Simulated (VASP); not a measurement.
# FeNi3 (Pmmn) in VASP: single point with LDA

Aim: the single point of FeNi3 with LDA.

Program: VASP 6.6.1. These are calculated values, not measurements. Logs are shortened: lines on timing, memory, paths and dates and some standing lists are left out, and cuts for length are marked.

**1. The cell of the first run**

It takes space group Pmmn (No. 59, orthorhombic). The conventional cell has a = 4.033 Å, b = 4.969 Å, c = 4.313 Å, α = 90.00°, β = 90.00°, γ = 90.00°. Within 3.3 Å of Fe (site symmetry mm2) lie 12 Ni at 2.48 to 2.49 Å. Within 3.2 Å of Ni (site symmetry mm2) lie 8 Ni at 2.46 to 2.51 Å and 4 Fe at 2.48 to 2.49 Å. Within 3.2 Å of Ni (site symmetry m) lie 8 Ni at 2.45 to 2.52 Å and 4 Fe at 2.48 Å.

**2. Single point, LDA, collinear spin, ferromagnetic start**

INCAR reads:

```
PREC     = Accurate       # precision mode
ENCUT    = 520            # plane-wave cutoff, eV
EDIFF    = 1E-6           # SCF threshold, eV
ISMEAR   = -1             # smearing method
SIGMA    = 0.15           # smearing width, eV
LREAL    = False          # projectors in reciprocal space
LASPH    = True           # aspherical terms in the spheres
NELM     = 150            # most SCF steps
ALGO     = Normal         # electronic algorithm
ISIF     = 2              # what is computed and relaxed
LWAVE    = False          # write WAVECAR
LCHARG   = False          # write CHGCAR
ISPIN    = 2              # spin polarisation
MAGMOM   = 3.1 3.1 0.8 0.8 0.8 0.8 0.8 0.8 # initial moments
LORBIT   = 11             # projections on sites
LMAXMIX  = 4              # l up to which the mixer works
GGA      = CA             # functional
NBANDS   = 52             # bands
KPAR     = 4
```

KPOINTS reads:

```
Automatic mesh
0
Gamma
  8 8 8
```

POSCAR reads:

```
FeNi3
1.0
    4.0332198600      0.0000000000      0.0000000000
    0.0000000000      4.9686762000      0.0000000000
    0.0000000000      0.0000000000      4.3129282100
Fe Ni
2 6
Direct
    0.5000000000      0.0000000000      0.1672545700
    0.0000000000      0.5000000000      0.8327454300
    0.0000000000      0.0000000000      0.8276723400
    0.5000000000      0.5000000000      0.1723276700
    0.5000000000      0.2465498200      0.6678648700
    0.0000000000      0.7465498200      0.3321351300
    0.0000000000      0.2534501800      0.3321351300
    0.5000000000      0.7534501800      0.6678648700
```

Potentials or basis: VASP PAW LDA potentials, release 64 (Fe, Ni).

Command:

```console
cat potpaw_LDA.64/Fe/POTCAR potpaw_LDA.64/Ni/POTCAR > POTCAR
mpirun -np 4 vasp_std > vasp.out
```

OUTCAR:

```text
PREC = Accurate
   ENCUT = 520
   EDIFF = 1E-6
   ISMEAR = -1
   LREAL = False
   LASPH = True
   NELM = 150
   ISIF = 2
   ISPIN = 2
   LORBIT = 11
   GGA = CA

 ion  position               nearest neighbor table
   1  0.500  0.000  0.167-   5 2.48   8 2.48   7 2.48   6 2.48   6 2.48   7 2.48   5 2.48   8 2.48
                             4 2.48   4 2.48   3 2.49   3 2.49
   2  0.000  0.500  0.833-   6 2.48   7 2.48   5 2.48   8 2.48   5 2.48   8 2.48   6 2.48   7 2.48
                             3 2.48   3 2.48   4 2.49   4 2.49
   3  0.000  0.000  0.828-   5 2.46   8 2.46   5 2.46   8 2.46   7 2.48   6 2.48   2 2.48   2 2.48
                             1 2.49   1 2.49   6 2.51   7 2.51
   4  0.500  0.500  0.172-   6 2.46   7 2.46   6 2.46   7 2.46   5 2.48   8 2.48   1 2.48   1 2.48
                             2 2.49   2 2.49   5 2.51   8 2.51
   5  0.500  0.247  0.668-   8 2.45   3 2.46   3 2.46   1 2.48   4 2.48   2 2.48   2 2.48   1 2.48
                             7 2.48   7 2.48   4 2.51   8 2.52
   6  0.000  0.747  0.332-   7 2.45   4 2.46   4 2.46   2 2.48   3 2.48   1 2.48   1 2.48   2 2.48
                             8 2.48   8 2.48   3 2.51   7 2.52
   7  0.000  0.253  0.332-   6 2.45   4 2.46   4 2.46   2 2.48   3 2.48   1 2.48   1 2.48   2 2.48
                             5 2.48   5 2.48   3 2.51   6 2.52
   8  0.500  0.753  0.668-   5 2.45   3 2.46   3 2.46   1 2.48   4 2.48   2 2.48   2 2.48   1 2.48
                             6 2.48   6 2.48   4 2.51   5 2.52

  LATTYP: Found a simple orthorhombic cell.
 ALAT       =     4.0332198600
 B/A-ratio  =     1.0693511288
 C/A-ratio  =     1.2319378493

  Lattice vectors:

 A1 = (  -4.0332198600,   0.0000000000,   0.0000000000)
 A2 = (   0.0000000000,   0.0000000000,   4.3129282100)
 A3 = (   0.0000000000,   4.9686762000,   0.0000000000)

Analysis of symmetry for initial positions (statically):
=====================================================================
 Subroutine PRICEL returns:
 Original cell was already a primitive cell.

 Routine SETGRP: Setting up the symmetry group for a
 simple orthorhombic supercell.

 Subroutine GETGRP returns: Found  8 space group operations
 (whereof  4 operations were pure point group operations)
 out of a pool of  8 trial point group operations.

The static configuration has the point symmetry C_2v.
 The point group associated with its full space group is D_2h.

Analysis of symmetry for dynamics (positions and initial velocities):
=====================================================================
 Subroutine PRICEL returns:
 Original cell was already a primitive cell.

 Routine SETGRP: Setting up the symmetry group for a
 simple orthorhombic supercell.

 Subroutine GETGRP returns: Found  8 space group operations
 (whereof  4 operations were pure point group operations)
 out of a pool of  8 trial point group operations.

The dynamic configuration has the point symmetry C_2v.
 The point group associated with its full space group is D_2h.

Analysis of structural, dynamic, and magnetic symmetry:
=====================================================================
 Subroutine PRICEL returns:
 Original cell was already a primitive cell.

 Routine SETGRP: Setting up the symmetry group for a
 simple orthorhombic supercell.

 Subroutine GETGRP returns: Found  8 space group operations
 (whereof  4 operations were pure point group operations)
 out of a pool of  8 trial point group operations.

The overall configuration has the point symmetry C_2v.
 The point group associated with its full space group is D_2h.

 Subroutine INISYM returns: Found  8 space group operations
 (whereof  4 operations are pure point group operations),
 and found     1 'primitive' translations

----------------------------------------------------------------------------------------

                                     Primitive cell

  volume of cell :      86.4301

  direct lattice vectors                    reciprocal lattice vectors
     4.033219860  0.000000000  0.000000000     0.247940860  0.000000000  0.000000000
     0.000000000  4.968676200  0.000000000     0.000000000  0.201260851  0.000000000
     0.000000000  0.000000000  4.312928210     0.000000000  0.000000000  0.231861035

  length of vectors
     4.033219860  4.968676200  4.312928210     0.247940860  0.201260851  0.231861035

  position of ions in fractional coordinates (direct lattice)
     0.500000000  0.000000000  0.167254570
     0.000000000  0.500000000  0.832745430
     0.000000000  0.000000000  0.827672340
     0.500000000  0.500000000  0.172327670
     0.500000000  0.246549820  0.667864870
     0.000000000  0.746549820  0.332135130
     0.000000000  0.253450180  0.332135130
[... 74 lines left out ...]
 SYSTEM =  unknown system
   PREC   = accura    normal or accurate (medium, high low for compatibility)
   ISTART =      0    job   : 0-new  1-cont  2-samecut
   ICHARG =      2    charge: 1-file 2-atom 10-const
   ISPIN  =      2    spin polarized calculation?
   LNONCOLLINEAR =      F non collinear calculations
   LSORBIT =      F    spin-orbit coupling
   LASPH  =      T    aspherical Exc in radial PAW
   ENCUT  =  520.0 eV  38.22 Ry    6.18 a.u.   7.50  9.24  8.02*2*pi/ulx,y,z
   NELM   =    150;   NELMIN=  2; NELMDL= -5     # of ELM steps
   EDIFF  = 0.1E-05   stopping-criterion for ELM
   LREAL  =      F    real-space projection
[... 7 lines left out ...]
   TEBEG  =    0.0;   TEEND  =   0.0 temperature during run
   PSTRESS=    0.0 pullay stress
   NELECT =      76.0000    total number of electrons
   NUPDOWN=      -1.0000    fix difference up-down
   EMIN   =  10.00;   EMAX   =-10.00  energy-range for DOS
   EFERMI =   0.00;   METHOD = LEGACY
   ISMEAR =    -1;   SIGMA  =   0.15  broadening in eV -4-tet -1-fermi 0-gaus
   EFERMI_NEDOS =   21; number of points for ismear=-14 and -15
   IALGO  =     38    algorithm
   IMIX   =      4    mixing-type and parameters
     AMIX     =   0.40;   BMIX     =  1.00
     AMIX_MAG =   1.60;   BMIX_MAG =  1.00
  volume/ion in A,a.u.               =      10.80        72.91
  Fermi-wavevector in a.u.,A,eV,Ry     =   1.568403  2.963853 33.468822  2.459889
  Thomas-Fermi vector in A             =   2.670440
   LORBIT       =     11    0 simple, 1 ext, 2 COOP (PROOUT), +10 PAW based schemes
   GGA     = CA    functional components
   LHFCALC =     F    Hartree Fock is set to
   AEXX    =    0.0000 exact exchange contribution
   IVDW    =     0    specifies the selected vdW correction
   LEPSILON=     F    determine dielectric tensor
   LRPA    =     F    only Hartree local field effects (RPA)
 spin polarized calculation
  energy-cutoff  :      520.00
  volume of cell :       86.43
 maximum number of plane-waves:      2368
 NGX is ok and might be reduce to    30
   NGX = 15   NGY = 19   NGZ = 17

 number of electron      76.0000000 magnetization      11.0000000

 number of electron      75.9999984 magnetization       8.4989099

 Free energy of the ion-electron system (eV)
  ---------------------------------------------------
  ext. energy  EPLUGINS =         0.00000000
  ---------------------------------------------------
  free energy    TOTEN  =       -58.41526075 eV

  energy without entropy =      -57.78798890  energy(sigma->0) =      -58.10162482

 E-fermi :   8.5293     XC(G=0): -13.6629

 val. band max:        8.5270221601   @ k =   0.1250   0.0000   0.2500
 cond. band min:       8.5297070691   @ k =   0.1250   0.1250   0.0000
 fundamental gap:      0.0026849089
 Fermi energy:         8.5293137276

 spin component 1

 k-point     1 :       0.0000    0.0000    0.0000
  band No.  band energies     occupation
      1      -0.5913      1.00000
      2       3.4498      1.00000
      3       3.7558      1.00000
      4       3.9234      1.00000
      5       4.1295      1.00000
      6       4.2008      1.00000
[... 1261 lines left out ...]
     49      15.9526      0.00000
     50      15.9526      0.00000

 [... further k-points ...]

 spin component 2

 k-point     1 :       0.0000    0.0000    0.0000
  band No.  band energies     occupation
      1      -0.4539      1.00000
      2       4.0668      1.00000
      3       4.3468      1.00000
      4       4.4264      1.00000
      5       4.6297      1.00000
      6       4.6529      1.00000
[... 1261 lines left out ...]
     49      16.5032      0.00000
     50      16.5032      0.00000

 [... further k-points ...]

 [bands above 50 left out]

------------------------ aborting loop because EDIFF is reached ----------------------------------------

  FORCE on cell =-STRESS in cart. coord.  units (eV):
  Direction    XX          YY          ZZ          XY          YZ          ZX
  --------------------------------------------------------------------------------------
  -------------------------------------------------------------------------------------
  Total       -6.5195642     -6.4217966     -6.7757608      0.0000000      0.0000000      0.0000000
  in kB     -120.8549181   -119.0425728   -125.6041027      0.0000000      0.0000000      0.0000000
  external PRESSURE =    -121.8338645 kB  Pullay stress =       0.0000000 kB

 VOLUME and BASIS-vectors are now :
 -----------------------------------------------------------------------------
  energy-cutoff  :      520.00
  volume of cell :       86.43
      direct lattice vectors                 reciprocal lattice vectors
     4.033219860  0.000000000  0.000000000     0.247940860  0.000000000  0.000000000
     0.000000000  4.968676200  0.000000000     0.000000000  0.201260851  0.000000000
     0.000000000  0.000000000  4.312928210     0.000000000  0.000000000  0.231861035

 POSITION                                       TOTAL-FORCE (eV/Angst)
 -----------------------------------------------------------------------------------
      2.01661      0.00000      0.72136         0.000000      0.000000     -0.049236
      0.00000      2.48434      3.59157         0.000000      0.000000      0.049236
      0.00000      0.00000      3.56969         0.000000      0.000000      0.144690
      2.01661      2.48434      0.74324         0.000000      0.000000     -0.144690
      2.01661      1.22503      2.88045         0.000000      0.165709      0.010591
      0.00000      3.70936      1.43247        -0.000000      0.165709     -0.010591
      0.00000      1.25931      1.43247        -0.000000     -0.165709     -0.010591
      2.01661      3.74365      2.88045         0.000000     -0.165709      0.010591
 -----------------------------------------------------------------------------------
    total drift:                                0.000000      0.000000     -0.000000

  FREE ENERGIE OF THE ION-ELECTRON SYSTEM (eV)
  ---------------------------------------------------
  free  energy   TOTEN  =       -58.4152607469 eV

  energy  without entropy=      -57.7879888966  energy(sigma->0) =      -58.10162482

 total charge

# of ion       s       p       d       tot
------------------------------------------
    1        0.475   0.512   6.201   7.189
    2        0.475   0.512   6.201   7.189
    3        0.519   0.526   8.349   9.394
    4        0.519   0.526   8.349   9.394
    5        0.519   0.532   8.345   9.396
    6        0.519   0.532   8.345   9.396
    7        0.519   0.532   8.345   9.396
    8        0.519   0.532   8.345   9.396
--------------------------------------------------
tot          4.064   4.206  62.479  70.750

 magnetization (x)

# of ion       s       p       d       tot
------------------------------------------
    1        0.007  -0.005   2.575   2.578
    2        0.007  -0.005   2.575   2.578
    3       -0.014  -0.027   0.585   0.544
    4       -0.014  -0.027   0.585   0.544
    5       -0.014  -0.033   0.601   0.554
    6       -0.014  -0.033   0.601   0.554
    7       -0.014  -0.033   0.601   0.554
    8       -0.014  -0.033   0.601   0.554
--------------------------------------------------
tot         -0.070  -0.196   8.725   8.459
```

Run time: 2.9 min. Hardware: 4 MPI ranks of Intel Xeon 6975P-C (Granite Rapids), shared host; peak memory 0.75 GiB.

Results:

* Free energy: -58.4153 eV
* Pressure: -12.2 GPa
* Largest force: 0.166 eV/Å
* Net moment: 8.50 μB per cell
* Site moments: Fe +2.58; Ni +0.54, +0.55 (each value once) μB
* Valence electrons inside the program's atomic spheres: Fe 7.19; Ni 9.39, 9.40 (each value once)

Forces in eV/Å, atoms in the order of the input:
```
Fe   0.000  0.000 -0.049
Fe   0.000  0.000  0.049
Ni   0.000  0.000  0.145
Ni   0.000  0.000 -0.145
Ni   0.000  0.166  0.011
Ni   0.000  0.166 -0.011
Ni   0.000 -0.166 -0.011
Ni   0.000 -0.166  0.011
```

Caveat: the cell stands under tension.
